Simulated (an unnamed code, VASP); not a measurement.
**Si57O97 (amorphous SiO1.7): VASP beside the unnamed code**

Wanted: the spread between two codes on one cell, functional and k mesh. The cell is taken from a series of runs on this material, whose earlier steps may have relaxed, scaled, displaced or heated it; both programs get it as it stands.

Calculated with the unnamed code; plane waves, with VASP 6.6.1 beside it; PBE.

## Step 1: Starting point

The cell holds 154 atoms: 57 Si and 97 O. Its edges and angles: a = 13.312 Å, b = 13.312 Å, c = 13.312 Å, α = 90.0°, β = 90.0°, γ = 90.0°. As first built, before any earlier steps moved the atoms or strained the cell (in the runner's words): 154 atoms (57 Si, 97 O) placed at random at 2.22 g/cm^3, melted at 5000 K for 10 ps at fixed volume with the Tersoff Si-O potential (Munetoh et al., Comput. Mater. Sci. 39, 334 (2007)). Quenched from 5000 K to 100 K at 30 K/ps and fixed volume, held 5 ps.

## Step 2: unnamed code: single point, PBE

The unnamed code runs on its PAW soft_1 files.

With cell and atoms fixed, the geometry can't cause a difference; cores, projectors, grids and the points listed under the comparison can.

Input file input.yaml:

```yaml
crystal:
  lattice:
    - [13.3125, 0.0, 0.0]
    - [0.0, 13.3125, 0.0]
    - [0.0, 0.0, 13.3125]
  atoms:
    - { symbol: Si, position: [0.21017, 0.18469, 0.90732] }
    - { symbol: Si, position: [0.89052, 0.23286, 0.79042] }
    - { symbol: Si, position: [0.76933, 0.04988, 0.17191] }
    - { symbol: Si, position: [0.92302, 0.59958, 0.5386] }
    - { symbol: Si, position: [0.55826, 0.15748, 0.64553] }
    - { symbol: Si, position: [0.05465, 0.15419, 0.08981] }
    - { symbol: Si, position: [0.19012, 0.54398, 0.16365] }
    - { symbol: Si, position: [0.3342, 0.07006, 0.08302] }
    - { symbol: Si, position: [0.73945, 0.93106, 0.37714] }
    - { symbol: Si, position: [0.31538, 0.39981, 0.8573] }
    - { symbol: Si, position: [0.75913, 0.08927, 0.5544] }
    - { symbol: Si, position: [0.0486, 0.61788, 0.34013] }
    - { symbol: Si, position: [0.47572, 0.37466, 0.24608] }
    - { symbol: Si, position: [0.54714, 0.41047, 0.82349] }
    - { symbol: Si, position: [0.683, 0.33026, 0.12257] }
    - { symbol: Si, position: [0.33542, 0.91131, 0.83331] }
    - { symbol: Si, position: [0.54927, 0.88482, 0.26834] }
    - { symbol: Si, position: [0.04774, 0.3862, 0.88061] }
    - { symbol: Si, position: [0.7256, 0.08531, 0.76833] }
    - { symbol: Si, position: [0.95061, 0.15288, 0.42286] }
    - { symbol: Si, position: [0.98975, 0.6493, 0.11142] }
    - { symbol: Si, position: [0.56478, 0.59895, 0.69052] }
    - { symbol: Si, position: [0.9162, 0.36922, 0.59796] }
    - { symbol: Si, position: [0.26882, 0.90365, 0.06647] }
    - { symbol: Si, position: [0.0844, 0.12222, 0.7079] }
    - { symbol: Si, position: [0.51995, 0.05337, 0.84714] }
    - { symbol: Si, position: [0.39141, 0.46953, 0.6611] }
    - { symbol: Si, position: [0.22869, 0.51945, 0.46994] }
    - { symbol: Si, position: [0.89478, 0.25082, 0.2142] }
    - { symbol: Si, position: [0.40123, 0.66598, 0.55296] }
[... 118 atom lines left out ...]
    - { symbol: O, position: [0.43415, 0.86099, 0.29822] }
    - { symbol: O, position: [0.37942, 0.67693, 0.28927] }
    - { symbol: O, position: [0.1638, 0.12801, 0.80476] }
    - { symbol: O, position: [0.85541, 0.88894, 0.37756] }
    - { symbol: O, position: [0.03251, 0.327, 0.57811] }
    - { symbol: O, position: [0.74395, 0.82425, 0.62197] }
kpoints:
  mp_grid: { grid: [1, 1, 1] }
hamiltonian:
  xc: pbe
  pseudopotentials: { kind: paw, paw: { folder: soft_1 } }
scf:
  occupations: { method: gaussian, width: 0.025 }
output:
  forces: true
```

On the command line:

```console
dft run input.yaml --threads 4 --pin off --max-ram 15872MiB --backend cpu --events-out ev --progress --plain --runs-dir out
```

Numbers of over 12 decimals in the logs are rounded to 6 here.

Output:

```text
Engine: dft, aarch64-unknown-linux-gnu
Pseudopotentials: kind: paw
Pseudopotential: Si, paw, valence charge 4, recommended cutoff 420 eV (normal), soft_1/Si.paw
Pseudopotential: O, paw, valence charge 6, recommended cutoff 420 eV (normal), soft_1/O.paw
Functional definition: PBE
  parameter kappa = 0.804
  parameter beta = 0.066725
  exchange = pbe_x(kappa = kappa, mu = beta*pi^2/3)
  correlation = pbe_c(beta = beta)
Crystal: 154 atoms, lattice volume = 2359.277 Å³
Basis set: ecut = 420 eV, 46297 PW (Γ), exchange–correlation on 180×180×180 points (8 copies of the dense FFT grid, shifted against one another)
Bands: 559, of which v1, the nominal top of the filled ones, is band 405 counted from 1 (404 counted from 0)
Symmetry: 1 space group operations
Space group: P1 (ITA 1), of the structure as read, at distance tolerance 1.3e-4 Å
k-points: 1
Non-local potential: Si, projectors of the file, l = 0: 2, l = 1: 2, l = 2: 1
Non-local potential: O, projectors of the file, l = 0: 2, l = 1: 2, l = 2: 1
PAW form: soft (Blöchl's): semilocal exchange-correlation on the pseudo side does not see the compensation charge
PAW one-centre angular grid: Si, 110 points (default); XC on 64 Gauss nodes
PAW one-centre angular grid: O, 110 points (default); XC on 64 Gauss nodes
Initial density: superposition of atomic densities (chi_scale 0.1, normalization cell, long waves kept (reshape's long-wave potential 0.55 eV rms))
Initial wavefunctions: pseudopotential atomic-orbital guess
Functional: x = pbe(κ = 0.804, μ = 0.219515), c = pbe(β = 0.066725)
SCF iter   1: F=—  HF=-91432.144259 eV  |F-HF|=—  |Δ(HF+E_count)|=         —  Δρ=1.09e-1  dr2=3.18e2  ethr=3.10e-3  ⟨swp⟩=6.0  Hψ=2541  notcnv=0  defer=96
preconditioner: auto → Resta (q_TF=auto, 2.283 Å⁻¹)  ε∞=3.3  [insulator: Δε(μ)=0.146 eV  Ē_g=12.584 eV  σ=0.025 eV  W_gap=1.00  n_scr=460 (ndim 8)  ℏωp=19.0 eV  f_vac=0.147  D(μ)=0.02/eV (n_scr^D=0)  ε∞_Penn≈3.3]
SCF iter   2: F=—  HF=-91366.324209 eV  |F-HF|=—  |Δ(HF+E_count)|=    6.58e1  Δρ=4.61e-2  dr2=1.11e2  ethr=3.10e-3  ⟨swp⟩=5.0  Hψ=1370  notcnv=0  defer=148
preconditioner: auto → LDOS  [insulator: Δε(μ)=0.090 eV  Ē_g=11.599 eV  σ=0.025 eV  W_gap=0.99  n_scr=460 (ndim 8)  ℏωp=19.0 eV  f_vac=0.156  D(μ)=3.55/eV (n_scr^D=6)  ε∞_Penn≈3.7  β→1.0]
SCF iter   3: F=—  HF=-91363.743355 eV  |F-HF|=—  |Δ(HF+E_count)|=    2.58e0  Δρ=2.98e-2  dr2=1.06e2  ethr=3.10e-3  ⟨swp⟩=5.0  Hψ=887  notcnv=0  defer=59
automatic band count: iteration 3 solves 469 bands in place of 559: the levels show a gap, and the empty bands left out lie too high to hold charge; the band table lists the bands solved (type scf.n_extra_bands for more)
SCF iter   4: F=—  HF=-91357.168890 eV  |F-HF|=—  |Δ(HF+E_count)|=    6.57e0  Δρ=1.16e-2  dr2=8.81e0  ethr=3.10e-3  ⟨swp⟩=5.0  Hψ=894  notcnv=0  defer=57
SCF iter   5: F=—  HF=-91355.943085 eV  |F-HF|=—  |Δ(HF+E_count)|=    1.23e0  Δρ=5.70e-3  dr2=1.62e0  ethr=1.09e-3  ⟨swp⟩=3.0  Hψ=573  notcnv=0  defer=57
SCF iter   6: F=—  HF=-91355.855275 eV  |F-HF|=—  |Δ(HF+E_count)|=   8.78e-2  Δρ=3.62e-3  dr2=8.57e-1  ethr=2.01e-4  ⟨swp⟩=6.0  Hψ=633  notcnv=0  defer=57
SCF iter   7: F=—  HF=-91355.791901 eV  |F-HF|=—  |Δ(HF+E_count)|=   6.34e-2  Δρ=1.42e-3  dr2=1.59e-1  ethr=1.06e-4  ⟨swp⟩=4.0  Hψ=439  notcnv=0  defer=57
SCF iter   8: F=—  HF=-91355.787454 eV  |F-HF|=—  |Δ(HF+E_count)|=   4.45e-3  Δρ=1.01e-3  dr2=6.74e-2  ethr=1.97e-5  ⟨swp⟩=2.0  Hψ=715  notcnv=0  defer=57
SCF iter   9: F=—  HF=-91355.785520 eV  |F-HF|=—  |Δ(HF+E_count)|=   1.93e-3  Δρ=7.50e-4  dr2=4.05e-2  ethr=8.32e-6  ⟨swp⟩=2.0  Hψ=541  notcnv=0  defer=57
SCF iter  10: F=—  HF=-91355.784808 eV  |F-HF|=—  |Δ(HF+E_count)|=   7.13e-4  Δρ=7.47e-4  dr2=4.96e-2  ethr=5.00e-6  ⟨swp⟩=2.0  Hψ=425  notcnv=0  defer=57
SCF iter  11: F=—  HF=-91355.784083 eV  |F-HF|=—  |Δ(HF+E_count)|=   7.24e-4  Δρ=4.93e-4  dr2=1.36e-2  ethr=5.00e-6  ⟨swp⟩=2.0  Hψ=421  notcnv=0  defer=57
SCF iter  12: F=—  HF=-91355.783166 eV  |F-HF|=—  |Δ(HF+E_count)|=   9.17e-4  Δρ=3.25e-4  dr2=5.66e-3  ethr=1.67e-6  ⟨swp⟩=2.0  Hψ=425  notcnv=0  defer=57
SCF iter  13: F=—  HF=-91355.782941 eV  |F-HF|=—  |Δ(HF+E_count)|=   2.25e-4  Δρ=2.00e-4  dr2=1.75e-3  ethr=6.98e-7  ⟨swp⟩=2.0  Hψ=425  notcnv=0  defer=57
SCF iter  14: F=—  HF=-91355.782873 eV  |F-HF|=—  |Δ(HF+E_count)|=   6.84e-5  Δρ=1.39e-4  dr2=8.87e-4  ethr=2.17e-7  ⟨swp⟩=2.0  Hψ=608  notcnv=0  defer=57
SCF iter  15: F=—  HF=-91355.782817 eV  |F-HF|=—  |Δ(HF+E_count)|=   5.62e-5  Δρ=1.15e-4  dr2=8.54e-4  ethr=1.09e-7  ⟨swp⟩=2.0  Hψ=425  notcnv=0  defer=57
SCF iter  16: F=—  HF=-91355.782776 eV  |F-HF|=—  |Δ(HF+E_count)|=   4.10e-5  Δρ=6.46e-5  dr2=1.79e-4  ethr=1.05e-7  ⟨swp⟩=2.0  Hψ=424  notcnv=0  defer=57
SCF iter  17: F=—  HF=-91355.782800 eV  |F-HF|=—  |Δ(HF+E_count)|=   2.37e-5  Δρ=4.89e-5  dr2=1.19e-4  ethr=2.21e-8  ⟨swp⟩=2.0  Hψ=711  notcnv=0  defer=57
[...]
Fermi energy:    6.180099 eV
--- Per-component energies (eV) ---
  E_band       = -4387.391535
  E_kinetic    = 19109.055187
  E_local      = -64433.365607  (includes V_loc(G=0)·N_el)
  E_nonlocal   = 6292.847960
  E_hartree    = 25330.322958
  E_xc         = -10195.386458
  E_vxc        = -11630.316397  (∫ρ·V_xc dr)
  E_paw        = -45010.579285  (= ΣΔE_a)
  E_vpaw       = -4386.338039  (= ΣTr[D̂ρ^β])
  E_aug_tail   = 0.078878  (compensation charges beyond the density's cutoff)
  E_ewald      = -22448.734093
  E_smearing   = -0.022918  (= −TS)
  E_closure    = -0.000000  (closes the sum)
  Σ components = -91355.783380   (vs F -91355.783380, Δ=0.00e0)
--- Forces (eV/Å), atoms counted from 1 ---
  atom   1  Si     0.50943438    -0.91253839     0.18337368
  atom   2  Si     2.30614535     2.24276245    -0.45161418
  atom   3  Si    -0.11983960     0.38644353    -0.87589023
  atom   4  Si     0.55729641     0.53977609    -1.03040520
  atom   5  Si    -1.49474100     1.42129793     0.09826538
  atom   6  Si     0.09916331    -1.93303123    -2.35091554
  atom   7  Si    -2.22030427     3.79843368     1.36365009
  atom   8  Si     0.41760970    -1.88415798    -1.72743593
  atom   9  Si     2.00345937     1.93629222    -0.20801607
  atom  10  Si    -1.15372514    -0.38665402    -0.19344373
  atom  11  Si     0.16153024     0.19970901    -2.12599795
  atom  12  Si     1.99519557     0.15904299    -0.24161416
  atom  13  Si     0.78703134     0.47482261     1.53680565
  atom  14  Si     2.22572898     0.95435549     1.21159397
  atom  15  Si     0.10342961     1.28156934     0.84353965
  atom  16  Si    -0.23395645    -0.00936516     0.80021996
  atom  17  Si    -1.93821879     2.57679446    -3.02855610
  atom  18  Si     0.33952551    -0.78028862     0.06586852
  atom  19  Si     0.21162795    -4.24015954     3.75005474
  atom  20  Si     0.39590098    -0.16350890    -0.52926074
  atom  21  Si     2.44140869     0.20871483     2.36865179
  atom  22  Si     2.44261524    -1.14442816     1.37336813
  atom  23  Si    -0.42369095    -0.18717624     0.98760083
  atom  24  Si     0.24698537     2.05678960     0.60888759
[...]
atom 147  O     -0.27871742     0.11156189     0.74253432
  atom 148  O     -0.23062375    -0.33078823     0.40462349
  atom 149  O     -0.19014704     0.14284655     0.55200911
  atom 150  O     -0.12398851    -0.25167936    -0.04958658
  atom 151  O      0.13527168    -0.18128911     0.71030124
  atom 152  O      0.47637254    -0.85973039     0.31448173
  atom 153  O     -1.23282614     1.59185633     0.10406278
  atom 154  O     -0.12140905    -0.01557196    -0.11225024
  max |Σ_I F_I| component: 8.36e-5 eV/Å
```

The job ended after 68 s (4 threads of Arm Neoverse V2, shared host; peak memory 3.2 GiB).

The column dr2 measures how far the density is from self-consistency, as an energy; F and HF (Harris–Foulkes) agree once it is small.

## Step 3: VASP: single point, PBE

The same cell, functional, mesh and smearing now go to VASP, with its own data sets.

Lines of VASP's logs that name or quote its potential files are left out.

Input file INCAR:

```
SYSTEM = Si57O97
PREC = Accurate
ENCUT = 520
EDIFF = 1E-06
NELM = 120
ISMEAR = 0
SIGMA = 0.025
LREAL = Auto
ALGO = Normal
GGA = PE
NBANDS = 512
LORBIT = 11
LWAVE = .FALSE.
LCHARG = .FALSE.
ISIF = 2
LASPH = .TRUE.
GGA_COMPAT = .FALSE.
```

Input file POSCAR:

```
Si57O97
1.0
   13.3125000000      0.0000000000      0.0000000000
    0.0000000000     13.3125000000      0.0000000000
    0.0000000000      0.0000000000     13.3125000000
Si O
57 97
Direct
    0.2101700000      0.1846900000      0.9073200000
    0.8905200000      0.2328600000      0.7904200000
    0.7693300000      0.0498800000      0.1719100000
    0.9230200000      0.5995800000      0.5386000000
    0.5582600000      0.1574800000      0.6455300000
    0.0546500000      0.1541900000      0.0898100000
    0.1901200000      0.5439800000      0.1636500000
    0.3342000000      0.0700600000      0.0830200000
    0.7394500000      0.9310600000      0.3771400000
    0.3153800000      0.3998100000      0.8573000000
    0.7591300000      0.0892700000      0.5544000000
    0.0486000000      0.6178800000      0.3401300000
    0.4757200000      0.3746600000      0.2460800000
    0.5471400000      0.4104700000      0.8234900000
    0.6830000000      0.3302600000      0.1225700000
    0.3354200000      0.9113100000      0.8333100000
    0.5492700000      0.8848200000      0.2683400000
    0.0477400000      0.3862000000      0.8806100000
    0.7256000000      0.0853100000      0.7683300000
    0.9506100000      0.1528800000      0.4228600000
    0.9897500000      0.6493000000      0.1114200000
    0.5647800000      0.5989500000      0.6905200000
    0.9162000000      0.3692200000      0.5979600000
    0.2688200000      0.9036500000      0.0664700000
    0.0844000000      0.1222200000      0.7079000000
    0.5199500000      0.0533700000      0.8471400000
    0.3914100000      0.4695300000      0.6611000000
    0.2286900000      0.5194500000      0.4699400000
    0.8947800000      0.2508200000      0.2142000000
    0.4012300000      0.6659800000      0.5529600000
[... 118 atom lines left out ...]
    0.4341500000      0.8609900000      0.2982200000
    0.3794200000      0.6769300000      0.2892700000
    0.1638000000      0.1280100000      0.8047600000
    0.8554100000      0.8889400000      0.3775600000
    0.0325100000      0.3270000000      0.5781100000
    0.7439500000      0.8242500000      0.6219700000
```

Input file KPOINTS:

```
Automatic mesh
0
Gamma
1 1 1
0 0 0
```

PAW data sets: Si and O (PBE family, release 64).

On the command line:

```console
export OMP_NUM_THREADS=3
mpirun -np 1 vasp_gam
```

Output:

```text
[banner, memory and clock lines left out]
running    1 mpi-ranks, on    1 nodes
[...]
Offloading initialized ...    1 GPUs detected
[...]
LDA part: xc-table for (Slater+PW92), standard interpolation
 POSCAR, INCAR and KPOINTS ok, starting setup
[...]
entering main loop
       N       E                     dE             d eps       ncg     rms          rms(c)
DAV:   1     0.735620793777E+04    0.73562E+04   -0.46598E+05  1056   0.152E+03
DAV:   2    -0.531232411472E+03   -0.78874E+04   -0.76495E+04  1272   0.366E+02
DAV:   3    -0.124484145453E+04   -0.71361E+03   -0.70382E+03  1216   0.115E+02
DAV:   4    -0.126359264735E+04   -0.18751E+02   -0.18538E+02  1216   0.192E+01
[...]
DAV:  25    -0.110449022849E+04   -0.19258E-05   -0.53385E-06   872   0.362E-03    0.110E-02
DAV:  26    -0.110449022985E+04   -0.13587E-05   -0.23948E-06   704   0.281E-03    0.125E-02
DAV:  27    -0.110449022952E+04    0.32667E-06   -0.14145E-06   784   0.181E-03
   1 F= -.11044902E+04 E0= -.11044790E+04  d E =-.223612E-01
```

OUTCAR, selected parts (step 3):

```text
  Total       31.6023001     42.7062855     33.7689063      1.0919150     -1.4685665      0.7296041
  in kB       21.4610227     29.0017042     22.9323581      0.7415160     -0.9972989      0.4954719
  external PRESSURE =      24.4650283 kB  Pullay stress =       0.0000000 kB

  FREE ENERGIE OF THE ION-ELECTRON SYSTEM (eV)
  ---------------------------------------------------
  free  energy   TOTEN  =     -1104.4902295226 eV

  energy  without entropy=    -1104.4678683128  energy(sigma->0) =    -1104.47904892

[... 3 further parts left out ...]
[key lines of the parts left out:]
E-fermi :   5.0362
```

The run ends at a pressure of 2.45 GPa, with forces up to 5.7 eV/Å.

## Step 4: Comparison

Known differences besides the potentials themselves: the cutoff is 420 eV in the unnamed code and 520 eV in VASP (PREC = Accurate, projectors in real space). Total energies have different zeros and are not compared.

Forces on 9 of the 154 atoms, those with the largest forces and the largest differences (eV/Å; atoms numbered as in POSCAR):

| atom | unnamed code x, y, z | VASP x, y, z |
| --- | --- | --- |
| Si2 | 2.306, 2.243, -0.452 | 2.257, 2.216, -0.426 |
| Si7 | -2.220, 3.798, 1.364 | -2.160, 3.786, 1.346 |
| Si17 | -1.938, 2.577, -3.029 | -1.940, 2.586, -3.018 |
| Si19 | 0.212, -4.240, 3.750 | 0.213, -4.282, 3.772 |
| Si28 | -2.727, 3.015, -1.200 | -2.714, 2.992, -1.206 |
| Si40 | -1.042, -2.245, 1.329 | -0.987, -2.223, 1.373 |
| O68 | -4.002, 0.976, 1.404 | -4.002, 0.973, 1.418 |
| O95 | 2.394, -0.516, 5.064 | 2.389, -0.504, 5.079 |
| O112 | 2.075, -1.005, -4.919 | 2.065, -0.998, -4.892 |

The forces differ by 16 meV/Å r.m.s., which is 1.3 % of the r.m.s. force of 1.267 eV/Å (both taken over all components).

## Step 5: Summary of results

| Property | Result |
| --- | --- |
| r.m.s. force difference (single point, PBE) | 1.3 % of the r.m.s. force |

In words: The r.m.s. force difference is 1.3 % of the r.m.s. force (single point, PBE), within the 3 % picked in this series as the mark of a large difference. Such differences can come from data sets, numerical settings and the points named under the comparisons, not from the functional's error against experiment.

[Lines on the potential files, build, host, timing and source positions are cut from VASP's logs without a mark.]

[Logs are printed without paths, hosts, clocks, repeated set-up lines and the standing remarks that a program may print on its own settings, such as how far it seeks lower states.]

[Hosts, paths, dates, database ids (printed as entryN), source tags and the programs' standing remarks are cut or masked in the printed files.]

[VASP runs that did not converge can be left out without a line of their own.]
